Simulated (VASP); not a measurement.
**Mg: Mg into a neighbouring Mg vacancy**

How hard is this move in Mg: Mg into a neighbouring Mg vacancy? Both ends are relaxed first, then a band of images between them. The start is a computed cell from the Materials Project.

Program: VASP 6.6.1. Level of theory: PBEsol; plane waves and PAW (Mg). Results are calculated unless marked as measured.

## (1) The host crystal

The structure is hexagonal, space group P6_3/mmc (No. 194). The conventional cell has a = 3.177 Å, b = 3.177 Å, c = 10.319 Å, α = 90.00°, β = 90.00°, γ = 120.00°. Nearest to Mg lie 12 Mg at 3.17 to 3.18 Å. Nearest to Mg lie 12 Mg at 3.17 to 3.18 Å.

Coordinates:

```
Mg
1.0
     3.17683    0.00000    0.00000
    -1.58841    2.75121    0.00000
     0.00000    0.00000   10.31886
Mg
4
Cartesian
  1.5884 0.9171 7.7391
  0.0000 0.0000 5.1594
  0.0000 1.8341 2.5797
  0.0000 0.0000 0.0000
```

## (2) Relax the host

The later steps need the crystal at this functional's own lattice; a raised cutoff keeps the stress reliable while the cell changes.

Input file INCAR:

```
SYSTEM = Mg
PREC = Accurate
ENCUT = 350
EDIFF = 1E-06
NELM = 120
ISMEAR = 1
SIGMA = 0.15
LREAL = .FALSE.
ALGO = Normal
GGA = PS
NBANDS = 10
LORBIT = 11
LWAVE = .FALSE.
LCHARG = .FALSE.
KPAR = 3
LASPH = .TRUE.
IBRION = 2
NSW = 40
ISIF = 3
EDIFFG = -0.02
POTIM = 0.4
```

Input file POSCAR:

```
Mg
1.0
    3.1768261656      0.0000000000      0.0000000000
   -1.5884130828      2.7512121628      0.0000000000
    0.0000000000      0.0000000000     10.3188620100
Mg
4
Direct
    0.6666666667      0.3333333333      0.7500000000
    0.0000000000      0.0000000000      0.5000000000
    0.3333333333      0.6666666667      0.2500000000
    0.0000000000      0.0000000000      0.0000000000
```

Input file KPOINTS:

```
Automatic mesh
0
Gamma
9 9 3
0 0 0
```

Potentials, in the order of the species: Mg (PBE family, release 64).

On the command line:

```sh
> mpirun -np 3 vasp_std
```

Output:

```text
[banner, memory and clock lines left out]
running    3 mpi-ranks, on    1 nodes
 distrk:  each k-point on    1 cores,    3 groups
 distr:  one band on    1 cores,    1 groups

 POSCAR found type information on POSCAR Mg
 POSCAR found :  1 types and       4 ions
|                                                                             |
|               ----> ADVICE to this user running VASP <----                  |
|                                                                             |
|     You enforced a specific xc type in the INCAR file but a different       |
|     [... a line on the potential file left out ...]
|     I HOPE YOU KNOW WHAT YOU ARE DOING!                                     |
|                                                                             |

 LDA part: xc-table for (Slater+PW92), standard interpolation
 POSCAR, INCAR and KPOINTS ok, starting setup
 FFT: planning ... GRIDC
 FFT: planning ... GRID_SOFT
 FFT: planning ... GRID
 WAVECAR not read
 entering main loop
       N       E                     dE             d eps       ncg     rms          rms(c)
DAV:   1     0.137439771864E+01    0.13744E+01   -0.20810E+03   480   0.409E+02
DAV:   2    -0.661345253473E+01   -0.79879E+01   -0.76638E+01   610   0.462E+01
DAV:   3    -0.688881135740E+01   -0.27536E+00   -0.25569E+00   680   0.698E+00
DAV:   4    -0.689049978923E+01   -0.16884E-02   -0.16872E-02   626   0.584E-01
DAV:   5    -0.689050861892E+01   -0.88297E-05   -0.88297E-05   602   0.474E-02    0.134E+00
DAV:   6    -0.686909447557E+01    0.21414E-01   -0.13817E-03   594   0.262E-01    0.851E-01
DAV:   7    -0.684996422324E+01    0.19130E-01   -0.54671E-03   514   0.477E-01    0.417E-02
DAV:   8    -0.684995191436E+01    0.12309E-04   -0.70075E-05   670   0.482E-02    0.780E-03
DAV:   9    -0.684994954237E+01    0.23720E-05   -0.28317E-06   580   0.998E-03    0.140E-03
DAV:  10    -0.684994965249E+01   -0.11012E-06   -0.61754E-07   376   0.280E-03
   1 F= -.68499497E+01 E0= -.68493840E+01  d E =-.684995E+01
 curvature:   0.00 expect dE= 0.000E+00 dE for cont linesearch  0.000E+00
 trial: gam= 0.00000 g(F)=  0.290E-48 g(S)=  0.453E-04 ort = 0.000E+00 (trialstep = 0.100E+01)
 search vector abs. value=  0.453E-04
 reached required accuracy - stopping structural energy minimisation
```

Elapsed: 3.2 s, on 3 MPI ranks of AMD EPYC 9R45, shared host; peak memory 0.38 GiB; 7.9 s of CPU time.

Lines that name or quote the potential files are left out of all logs, and their timing lines are given in words.

Parts of OUTCAR (step 2):

```text
ion  position               nearest neighbor table
   1  0.667  0.333  0.750-   2 3.17   4 3.17   2 3.17   4 3.17   2 3.17   4 3.17
   2  0.000  0.000  0.500-   1 3.17   3 3.17   3 3.17   1 3.17   1 3.17   3 3.17
   3  0.333  0.667  0.250-   2 3.17   4 3.17   2 3.17   4 3.17   2 3.17   4 3.17
   4  0.000  0.000  0.000-   1 3.17   3 3.17   3 3.17   1 3.17   1 3.17   3 3.17

  LATTYP: Found a hexagonal cell.
 ALAT       =     3.1768261656
 C/A-ratio  =     3.2481670296

 Subroutine GETGRP returns: Found 24 space group operations
 (whereof 12 operations were pure point group operations)

The static configuration has the point symmetry D_3d.
 The point group associated with its full space group is D_6h.

 Found     24 irreducible k-points:

   k-points           NKPTS =     24   k-points in BZ     NKDIM =     24   number of bands    NBANDS=     10

   dimension x,y,z NGX =    20 NGY =   20 NGZ =   64
   dimension x,y,z NGXF=    40 NGYF=   40 NGZF=  128

   ENCUT  =  350.0 eV  25.72 Ry    5.07 a.u.   4.85  4.85 15.74*2*pi/ulx,y,z

   NELECT =       8.0000    total number of electrons

 k-points in reciprocal lattice and weights: Automatic mesh
   0.00000000  0.00000000  0.00000000       0.004
   0.11111111  0.00000000  0.00000000       0.025
   0.22222222 -0.00000000  0.00000000       0.025
   0.33333333  0.00000000  0.00000000       0.025
   0.44444444 -0.00000000  0.00000000       0.025
   0.11111111  0.11111111  0.00000000       0.025
   0.22222222  0.11111111  0.00000000       0.049
   0.33333333  0.11111111  0.00000000       0.049
   0.44444444  0.11111111  0.00000000       0.025
[...]
0.33333333  0.22222222  0.33333333       0.099
   0.33333333  0.33333333  0.33333333       0.016

 average (electrostatic) potential at core
       1 -38.8070       2 -38.8023       3 -38.8070       4 -38.8023

 E-fermi :   2.5244

 k-point     1 :       0.0000    0.0000    0.0000
  band No.  band energies     occupation
      1      -4.3210      2.00000
      2      -2.9155      2.00000
      3      -2.9123      2.00000
      4       0.9669      2.00000
      5       1.4467      2.00000
      6       7.7559      0.00000
      7       7.7648      0.00000
      8      13.7450      0.00000
      9      13.7490      0.00000
     10      13.8259      0.00000

 k-point     2 :       0.1111    0.0000    0.0000
  band No.  band energies     occupation
      1      -4.0751      2.00000
      2      -2.6733      2.00000
      3      -2.6702      2.00000
      4       1.1911      2.00000
      5       1.6850      2.00000
      6       7.9300      0.00000
      7       7.9555      0.00000
      8      10.6643      0.00000
      9      11.7207      0.00000
     10      11.7963      0.00000

 k-point     3 :       0.2222   -0.0000    0.0000
  band No.  band energies     occupation
      1      -3.3414      2.00000
      2      -1.9505      2.00000
      3      -1.9476      2.00000
      4       1.8638      2.00000
      5       2.3804      2.04107
      6       7.1505      0.00000
      7       8.0589      0.00000
      8       8.4031      0.00000
      9       8.8653      0.00000
     10       9.0807      0.00000

  Total        0.0429592      0.0429592     -0.0317639      0.0000000      0.0000000     -0.0000000
  in kB        0.7631627      0.7631627     -0.5642803      0.0000000      0.0000000     -0.0000000
  external PRESSURE =       0.3206817 kB  Pullay stress =       0.0000000 kB

  energy-cutoff  :      350.00
  volume of cell :       90.19
      direct lattice vectors                 reciprocal lattice vectors
     3.176826166  0.000000000  0.000000000     0.314779578  0.181738074  0.000000000
    -1.588413083  2.751212163  0.000000000     0.000000000  0.363476148  0.000000000
     0.000000000  0.000000000 10.318862010     0.000000000  0.000000000  0.096909911

 POSITION                                       TOTAL-FORCE (eV/Angst)
 -----------------------------------------------------------------------------------
      1.58841      0.91707      7.73915         0.000000     -0.000000     -0.000000
      0.00000      0.00000      5.15943         0.000000      0.000000     -0.000000
     -0.00000      1.83414      2.57972        -0.000000      0.000000      0.000000
      0.00000      0.00000      0.00000         0.000000      0.000000     -0.000000
 -----------------------------------------------------------------------------------
    total drift:                               -0.000000      0.000000     -0.000000

  FREE ENERGIE OF THE ION-ELECTRON SYSTEM (eV)
  ---------------------------------------------------
  free  energy   TOTEN  =        -6.8499496525 eV

  energy  without entropy=       -6.8482527285  energy(sigma->0) =       -6.84938401

 reached required accuracy - stopping structural energy minimisation

 total charge
# of ion       s       p       d       tot
------------------------------------------
    1        0.212   0.127   0.012   0.351
    2        0.210   0.129   0.012   0.351
    3        0.212   0.127   0.012   0.351
    4        0.210   0.129   0.012   0.351
--------------------------------------------------
tot          0.845   0.512   0.048   1.405

[... 3 further parts left out ...]
```

The k-mesh is coarse for a metal. The PAW data sets were made with PBE, which is usual practice but a small mismatch for other functionals. The run keeps the 24 symmetry operations of its start, so it cannot find a distortion of lower symmetry.

Little changed from the start: no atom moved by 0.005 Å and no cell edge by 0.1 %.

Numbers from this step:

```
electronic cycles       : 10
electrons               : 8
free energy (TOTEN)     : -6.850 eV
energy at zero smearing : -6.849 eV
Fermi energy            : 2.524 eV
metallic                : yes
```

The start already met the threshold, so nothing moved.

(Part 1 of 4 ends here.)

[Lines on the potential files, build, host, timing and source positions are cut from VASP's logs without a mark.]

[Logs are printed without paths, hosts, clocks, repeated set-up lines and the standing remarks that a program may print on its own settings, such as how far it seeks lower states.]

[Hosts, paths, dates, database ids (printed as entryN), source tags and the programs' standing remarks are cut or masked in the printed files.]

[Runs that stopped without an error message from VASP are left out.]
